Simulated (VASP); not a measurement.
**Quasiparticle energies of MgO (Periclase) in VASP**

Aim: the quasiparticle gap of MgO (Periclase), and what it costs to get it. The cell is of the rock-salt type, one of the forms listed for this formula. The start is a cell from a database of measured crystal structures.

Main program and level: VASP 6.6.1; PBE; plane waves and PAW (Mg_GW, O_GW), in the first sound run; inputs show where later runs differ.

Experimental background.

For MgO, rocksalt (bulk crystal), “Electronic structure of alkaline earth and post-transition metal oxides” (2009, arxiv:0908.1581) quotes earlier work: band gap (literature experimental gap) 7.83 eV [Literature value based on experiment; other listed experimental values range from 7.7 to …].

This is a report of a sequence of runs, with most program output left out.

The database entry behind the starting cell differs from later determinations by our own check (about 0.1 % long), so it need not match the best structure at ambient conditions.

### Step 1. Starting point

The structure is cubic, space group Fm-3m (No. 225). The conventional cell has a = 4.217 Å, b = 4.217 Å, c = 4.217 Å, α = 90.00°, β = 90.00°, γ = 90.00°. Nearest to Mg lie 6 O at 2.11 Å. Nearest to O lie 6 Mg at 2.11 Å. Farther neighbours and most contacts between anions are not listed.

Coordinates:

```xyz
2
Lattice="0.0000 2.1085 2.1085 2.1085 0.0000 2.1085 2.1085 2.1085 0.0000" Properties=species:S:1:pos:R:3 pbc="T T T"
Mg    0.0000    0.0000    0.0000
O     2.1085    2.1085    2.1085
```

### Step 2. Ground state

The orbitals come from a self-consistent PBE run with a tight EDIFF and a narrow smearing. KPOINTS_OPT adds the bands along a path, which shows whether the mesh holds the band edges.

The input, INCAR:

```
SYSTEM = MgO
PREC = Accurate
ENCUT = 440
EDIFF = 1E-08
NELM = 100
ISMEAR = 0
SIGMA = 0.01
LREAL = .FALSE.
ALGO = Normal
GGA = PE
NBANDS = 10
LORBIT = 11
LWAVE = .TRUE.
LCHARG = .FALSE.
KPAR = 8
```

The input, POSCAR:

```
MgO
1.0
    0.0000000000      2.1085000000      2.1085000000
    2.1085000000      0.0000000000      2.1085000000
    2.1085000000      2.1085000000      0.0000000000
Mg O
1 1
Direct
    0.0000000000      0.0000000000      0.0000000000
    0.5000000000      0.5000000000      0.5000000000
```

The input, KPOINTS:

```
Automatic mesh
0
Gamma
4 4 4
0 0 0
```

The input, KPOINTS_OPT:

```
Line mode
12
Line-mode
Reciprocal
  0.00000000   0.00000000   0.00000000 GAMMA
  0.50000000   0.00000000   0.50000000 X

  0.50000000   0.00000000   0.50000000 X
  0.50000000   0.25000000   0.75000000 W

  0.50000000   0.25000000   0.75000000 W
  0.37500000   0.37500000   0.75000000 K

  0.37500000   0.37500000   0.75000000 K
  0.00000000   0.00000000   0.00000000 GAMMA

  0.00000000   0.00000000   0.00000000 GAMMA
  0.50000000   0.50000000   0.50000000 L

  0.50000000   0.50000000   0.50000000 L
  0.62500000   0.25000000   0.62500000 U

  0.62500000   0.25000000   0.62500000 U
  0.50000000   0.25000000   0.75000000 W

  0.50000000   0.25000000   0.75000000 W
  0.50000000   0.50000000   0.50000000 L

  0.50000000   0.50000000   0.50000000 L
  0.37500000   0.37500000   0.75000000 K

  0.62500000   0.25000000   0.62500000 U
  0.50000000   0.00000000   0.50000000 X
```

PAW data sets: Mg_GW and O_GW (PBE family, release 64).

On the command line:

```sh
> mpirun -np 8 vasp_std
```

The job ended after 4.4 s (8 MPI ranks of AMD EPYC 7R43, shared host; peak memory 0.7 GiB; 29 s of CPU time).

This step gave:

| Item | Value |
| --- | --- |
| free energy (TOTEN) | -11.91 eV |
| Fermi energy | 3.302 eV |
| pressure | -0.2627 GPa |
| least gap on mesh and path | 4.683 eV |
| least direct gap on mesh and path | 4.683 eV |

The highest empty bands on the path are converged less tightly, to about 0.1 eV. The electronic bands at the labelled points (eV, zero at the valence-band top; v1 is the highest filled band, c1 the lowest empty one):

```csv
point,v3,v2,v1,c1,c2
Γ,0.00,0.00,0.00,4.68,15.78
0.55 of the way,-2.88,-0.82,-0.82,8.40,10.80
X,-4.07,-1.34,-1.34,9.11,9.91
0.55 of the way,-3.72,-1.98,-1.59,10.13,10.94
W,-2.95,-2.95,-1.76,11.62,11.62
0.45 of the way,-3.32,-2.70,-1.50,10.74,11.88
K,-3.48,-2.70,-1.14,10.07,11.72
0.45 of the way,-3.14,-1.39,-0.46,8.50,11.85
Γ,0.00,0.00,0.00,4.68,15.78
0.55 of the way,-2.95,-0.38,-0.38,7.25,12.41
L,-4.61,-0.65,-0.65,7.87,12.56
0.45 of the way,-4.21,-1.57,-0.81,9.05,12.31
U,-3.48,-2.70,-1.14,10.07,11.72
0.45 of the way,-3.37,-2.69,-1.40,10.55,11.83
W,-2.95,-2.95,-1.76,11.62,11.62
0.45 of the way,-3.88,-2.08,-1.05,9.89,12.09
L,-4.61,-0.65,-0.65,7.87,12.56
0.45 of the way,-4.21,-1.57,-0.81,9.05,12.31
K,-3.48,-2.70,-1.14,10.07,11.72
jump to U,-3.48,-2.70,-1.14,10.07,11.72
0.45 of the way,-3.89,-1.87,-1.28,9.54,10.53
X,-4.07,-1.34,-1.34,9.11,9.91
```

Of the projections kept (Mg, O), the largest for each band there; the rest of the weight can lie on other orbitals:

```csv
point,v3,v2,v1,c1,c2
Γ,O 0.98,O 0.98,O 0.98,O 0.54,Mg 1.00
X,O 0.84,O 0.93,O 0.93,Mg 1.00,Mg 0.89
W,O 0.87,O 0.87,O 0.89,O 0.68,O 0.68
K,O 0.86,O 0.86,O 0.94,Mg 0.68,Mg 0.67
Γ,O 0.98,O 0.98,O 0.98,O 0.54,Mg 1.00
L,O 0.79,O 0.96,O 0.96,Mg 0.60,O 0.72
```

The cell has a gap of 4.68 eV on mesh and path.

### Step 3. Empty bands, functional PBE

ALGO = Exact makes the empty bands from the converged ground state in one step. LOPTICS writes the k-derivatives of the orbitals (WAVEDER), which give the long-wavelength limit of the screening.

The input, INCAR:

```
SYSTEM = MgO
PREC = Accurate
ENCUT = 440
ISMEAR = 0
SIGMA = 0.01
LREAL = .FALSE.
GGA = PE
NBANDS = 128
ALGO = Exact
NELM = 1
LWAVE = .TRUE.
LCHARG = .FALSE.
LOPTICS = .TRUE.
NEDOS = 1000
CSHIFT = 0.1
```

POSCAR is that of step 2.

KPOINTS is that of step 2.

On the command line:

```sh
> mpirun -np 8 vasp_std
```

It took 2 s on 8 MPI ranks; peak memory 0.63 GiB; 9.2 s of CPU time.

The gap is read on the k-mesh alone, so it is an upper bound where the band edges lie off the mesh.

A gap read on the k-mesh alone can miss the band edges.

Numbers from this step:

```
gap on the k-mesh              : 4.683 eV
least direct gap on the k-mesh : 4.683 eV
```

WAVECAR now holds 128 bands for 8 electrons. Its independent-particle dielectric tensor has xx, yy, zz = 3.4, 3.4, 3.4 on this mesh, which isn't tested for convergence in mesh or bands and lacks local fields.

### Step 4. evGW0

This step: evGW0 on PBE; plane waves and PAW (Mg_GW, O_GW) (VASP 6.6.1).

The lowest NBANDSGW levels in G are updated for four passes while W stays fixed, so the result depends less on the starting levels.

The input, INCAR:

```
SYSTEM = MgO
PREC = Accurate
ENCUT = 440
ISMEAR = 0
SIGMA = 0.01
LREAL = .FALSE.
GGA = PE
NBANDS = 128
ALGO = EVGW0
NELMGW = 4
ENCUTGW = 200
NOMEGA = 64
PRECFOCK = Fast
NBANDSGW = 16
LWAVE = .FALSE.
LCHARG = .FALSE.
```

POSCAR is that of step 3.

KPOINTS is that of step 3.

On the command line:

```sh
> mpirun -np 8 vasp_std
```

Run time: 45 s. Hardware: 8 MPI ranks; peak memory 0.88 GiB.

Numbers from this step:

| Quantity | Value |
| --- | --- |
| quasiparticle gap on the mesh | 7.791 eV |
| smallest direct quasiparticle gap on the mesh | 7.791 eV |
| gap of the starting orbitals on the mesh | 4.683 eV |

QP gap by iteration, by row:

```csv
iteration,gap (eV),direct gap (eV)
1,7.307,7.307
2,7.707,7.707
3,7.777,7.777
4,7.791,7.791
```

GW takes the gap from 4.683 to 7.791 eV. The last pass still moved it by +14 meV. The value holds for 128 bands, ENCUTGW = 200 eV and this mesh, and isn't shown to be converged in them.

### Step 5. evGW

This step: evGW on PBE; plane waves and PAW (Mg_GW, O_GW) (VASP 6.6.1).

The levels are updated in both G and W; wider gaps weaken the screening and open the gap further.

Changes to INCAR since step 4:

```diff
@@ -8,3 +8,3 @@
 NBANDS = 128
-ALGO = EVGW0
+ALGO = EVGW
 NELMGW = 4
```

POSCAR is that of step 4.

KPOINTS is that of step 4.

On the command line:

```sh
> mpirun -np 8 vasp_std
```

Wall time 49 s (8 MPI ranks); peak memory 0.92 GiB; 6.4 min of CPU time.

Numbers from this step:

- quasiparticle gap on the mesh: 8.547 eV
- smallest direct quasiparticle gap on the mesh: 8.547 eV

QP gap by iteration, by row:

```csv
iteration,gap (eV),direct gap (eV)
1,7.307,7.307
2,8.198,8.198
3,8.476,8.476
4,8.547,8.547
```

GW takes the gap from 4.683 to 8.547 eV. That is +756 meV against evGW0 on PBE. The last pass still moved it by +71 meV. The value holds for 128 bands, ENCUTGW = 200 eV and this mesh, and isn't shown to be converged in them.

### Step 6. QPGW0

This step: QPGW0 on PBE; plane waves and PAW (Mg_GW, O_GW) (VASP 6.6.1).

Here the orbitals are updated too, by diagonalising a Hermitian self-energy in the bands up to NBANDSGW.

Changes to INCAR since step 5:

```diff
@@ -8,3 +8,3 @@
 NBANDS = 128
-ALGO = EVGW
+ALGO = QPGW0
 NELMGW = 4
@@ -13,3 +13,3 @@
 PRECFOCK = Fast
-NBANDSGW = 16
+NBANDSGW = 24
 LWAVE = .FALSE.
```

POSCAR is that of step 5.

KPOINTS is that of step 5.

On the command line:

```sh
> mpirun -np 8 vasp_std
```

The job ended after 3.6 min (8 MPI ranks; peak memory 1.2 GiB; 28 min of CPU time).

Numbers from this step:

```
quasiparticle gap on the mesh                 : 8.403 eV
smallest direct quasiparticle gap on the mesh : 8.403 eV
```

QP gap by iteration, by row:

```csv
iteration,gap (eV),direct gap (eV)
1,7.346,7.346
2,7.999,7.999
3,8.269,8.269
4,8.403,8.403
```

GW takes the gap from 4.683 to 8.403 eV. That is +612 meV against evGW0 on PBE. The last pass still moved it by +134 meV. The value holds for 128 bands, ENCUTGW = 200 eV and this mesh, and isn't shown to be converged in them.

### Step 7. Orbitals for another starting point

This step: PBE; plane waves and PAW (Mg_GW, O_GW) (VASP 6.6.1).

A hybrid converges faster from good orbitals, so a cheap PBE run writes WAVECAR first.

The input, INCAR:

```
SYSTEM = MgO
PREC = Accurate
ENCUT = 440
EDIFF = 1E-05
NELM = 100
ISMEAR = 0
SIGMA = 0.01
LREAL = .FALSE.
ALGO = Normal
GGA = PE
NBANDS = 10
LORBIT = 11
LWAVE = .TRUE.
LCHARG = .FALSE.
KPAR = 8
```

POSCAR is that of step 6.

KPOINTS is that of step 6.

On the command line:

```sh
> mpirun -np 8 vasp_std
```

Wall time 2.2 s (8 MPI ranks); peak memory 0.62 GiB.

This step gave:

- Fermi energy: 3.303 eV
- pressure: -0.3233 GPa

The run ends at a pressure of -0.32 GPa.

### Step 8. Another starting point

This step: HSE06; plane waves and PAW (Mg_GW, O_GW) (VASP 6.6.1).

To see how much the result owes to its start, the ground state is made again with HSE06. EDIFF is tight for accurate orbitals, and a narrow smearing avoids fractional occupations.

The input, INCAR:

```
SYSTEM = MgO
PREC = Accurate
ENCUT = 440
EDIFF = 1E-08
NELM = 100
ISMEAR = 0
SIGMA = 0.01
LREAL = .FALSE.
ALGO = Normal
LHFCALC = .TRUE.
AEXX = 0.25
GGA = PE
HFSCREEN = 0.2
LASPH = .TRUE.
NBANDS = 10
PRECFOCK = Fast
LORBIT = 11
LWAVE = .TRUE.
LCHARG = .FALSE.
KPAR = 8
```

POSCAR is that of step 7.

KPOINTS is that of step 7.

The run starts from files that an earlier step left in the folder.

On the command line:

```sh
> mpirun -np 8 vasp_std
```

The job ended after 19 s (8 MPI ranks; peak memory 1.4 GiB; 2.5 min of CPU time).

The k-mesh is coarse for exact exchange; levels may shift by about 0.1 eV on a finer one. The PAW data sets were made with PBE, which is usual practice but a small mismatch for other functionals.

Numbers from this step:

* free energy (TOTEN): -14.25 eV
* Fermi energy: 1.988 eV
* gap on the k-mesh: 6.446 eV
* least direct gap on the k-mesh: 6.446 eV

### Step 9. Empty bands, functional HSE06

The input, INCAR:

```
SYSTEM = MgO
PREC = Accurate
ENCUT = 440
ISMEAR = 0
SIGMA = 0.01
LREAL = .FALSE.
LHFCALC = .TRUE.
AEXX = 0.25
GGA = PE
HFSCREEN = 0.2
LASPH = .TRUE.
NBANDS = 128
PRECFOCK = Fast
ALGO = Exact
NELM = 1
LWAVE = .TRUE.
LCHARG = .FALSE.
LOPTICS = .TRUE.
NEDOS = 1000
CSHIFT = 0.1
```

POSCAR is that of step 8.

KPOINTS is that of step 8.

The WAVECAR or CHGCAR of an earlier step is read.

On the command line:

```sh
> mpirun -np 8 vasp_std
```

Run time: 52 s. Hardware: 8 MPI ranks; peak memory 1.5 GiB.

### Step 10. G0W0

This step: G0W0 on HSE06; plane waves and PAW (Mg_GW, O_GW) (VASP 6.6.1).

G0W0 keeps orbitals and screening fixed and shifts each of the lowest NBANDSGW levels once.

The input, INCAR:

```
SYSTEM = MgO
PREC = Accurate
ENCUT = 440
ISMEAR = 0
SIGMA = 0.01
LREAL = .FALSE.
LHFCALC = .TRUE.
AEXX = 0.25
GGA = PE
HFSCREEN = 0.2
LASPH = .TRUE.
NBANDS = 128
PRECFOCK = Fast
ALGO = EVGW0
NELMGW = 1
ENCUTGW = 200
NOMEGA = 64
NBANDSGW = 16
LWAVE = .FALSE.
LCHARG = .FALSE.
```

POSCAR is that of step 9.

KPOINTS is that of step 9.

The run starts from files that an earlier step left in the folder.

On the command line:

```sh
> mpirun -np 8 vasp_std
```

Wall time 26 s (8 MPI ranks); peak memory 1.6 GiB; 3.2 min of CPU time.

Numbers from this step:

```
quasiparticle gap on the mesh                 : 8.174 eV
smallest direct quasiparticle gap on the mesh : 8.174 eV
gap of the starting orbitals on the mesh      : 6.446 eV
```

GW takes the gap from 6.446 to 8.174 eV. That is +867 meV against the one-shot pass on PBE. The value holds for 128 bands, ENCUTGW = 200 eV and this mesh, and isn't shown to be converged in them.

### Step 11. Summary

This step: GW series: evGW0 on PBE, evGW on PBE, QPGW0 on PBE, G0W0 on HSE06; plane waves and PAW (VASP 6.6.1).

This step runs nothing: it gathers the runs above.

Cost is wall time times ranks on a shared host, with the step that makes the empty bands. GW runs:

```csv
level,bands,ENCUTGW (eV),NOMEGA,k mesh,starting gap (eV),quasiparticle gap (eV),direct gap (eV),cost (core minutes)
evGW0 on PBE,128,200,64,4x4x4,4.683,7.791,7.791,6.27
evGW on PBE,128,200,64,4x4x4,4.683,8.547,8.547,6.8
QPGW0 on PBE,128,200,64,4x4x4,4.683,8.403,8.403,28.68
G0W0 on HSE06,128,200,64,4x4x4,6.446,8.174,8.174,10.4
```

### Step 12. Results

```
evGW0 on PBE, 128 bands, ENCUTGW 200 eV, NOMEGA 64, mesh 4×4×4  : 4.683 → 7.791 eV
evGW on PBE, 128 bands, ENCUTGW 200 eV, NOMEGA 64, mesh 4×4×4   : 4.683 → 8.547 eV
QPGW0 on PBE, 128 bands, ENCUTGW 200 eV, NOMEGA 64, mesh 4×4×4  : 4.683 → 8.403 eV
G0W0 on HSE06, 128 bands, ENCUTGW 200 eV, NOMEGA 64, mesh 4×4×4 : 6.446 → 8.174 eV
```

In words: evGW0 gives a quasiparticle gap of 7.791 eV on the mesh, 3.11 eV over the PBE gap on the same mesh. On mesh and path the starting valence top lies at Γ and the conduction bottom at Γ, so the starting gap is direct. Both points lie on the GW mesh. Over the final values of the levels run here the gap spans 7.79 to 8.55 eV. In evGW0 the first pass, which is the one-shot result, gives 7.307 eV and pass 4 gives 7.791 eV; the last pass changed the gap by +14 meV, so more passes would move it further. In evGW the first pass, which is the one-shot result, gives 7.307 eV and pass 4 gives 8.547 eV; the last pass changed the gap by +71 meV, so more passes would move it further. In QPGW0 the first pass gives 7.346 eV and pass 4 gives 8.403 eV; the last pass changed the gap by +134 meV, so more passes would move it further. One-shot gaps: 7.307 eV from PBE and 8.174 eV from HSE06. The starting gaps span 1.76 eV and the one-shot gaps 0.87 eV. Bands, response cutoff and mesh weren't tested for convergence. On a mesh this coarse the value is a test of cost more than a converged gap. Not tabulated here, as repeats of values shown or as unfit to read for their mesh, reference level or band range: eps2 curves (empty bands); eps1 curves and static values (empty bands); gaps (empty bands).

Calculation against experiment:

| quantity | measured | PBE | evGW0 on PBE | evGW on PBE | QPGW0 on PBE | HSE06 | G0W0 on HSE06 |
| --- | --- | --- | --- | --- | --- | --- | --- |
| band gap (least gap) (eV) | 7.83 | 4.68 (-3.15 eV) | 7.79 (-0.04 eV) | 8.55 (+0.72 eV) | 8.40 (+0.57 eV) | 6.45 (-1.38 eV) | 8.17 (+0.34 eV) |

Cost of the run behind each value, in core time: PBE 35 s, evGW0 on PBE 6 min, evGW on PBE 6.5 min, QPGW0 on PBE 28 min, HSE06 2.6 min, G0W0 on HSE06 3.5 min.

Measured values from arxiv:0908.1581 (2009).

How well it matches: The band gap is off by -0.04 eV at evGW0 on PBE: good agreement. Zero-point and thermal motion shift the measured gap. No cell relaxation is part of this session.

[Lines on the potential files, build, host, timing and source positions are cut from VASP's logs without a mark.]

[Logs are printed without paths, hosts, clocks, repeated set-up lines and the standing remarks that a program may print on its own settings, such as how far it seeks lower states.]

[Hosts, paths, dates, database ids (printed as entryN), source tags and the programs' standing remarks are cut or masked in the printed files.]

[Pressures printed for these runs are not shown converged in the cutoff: they can be off by several GPa and have the wrong sign.]

[In band tables of VASP the shares of atoms and orbitals are scaled to a sum of 1 inside the atoms' spheres.]
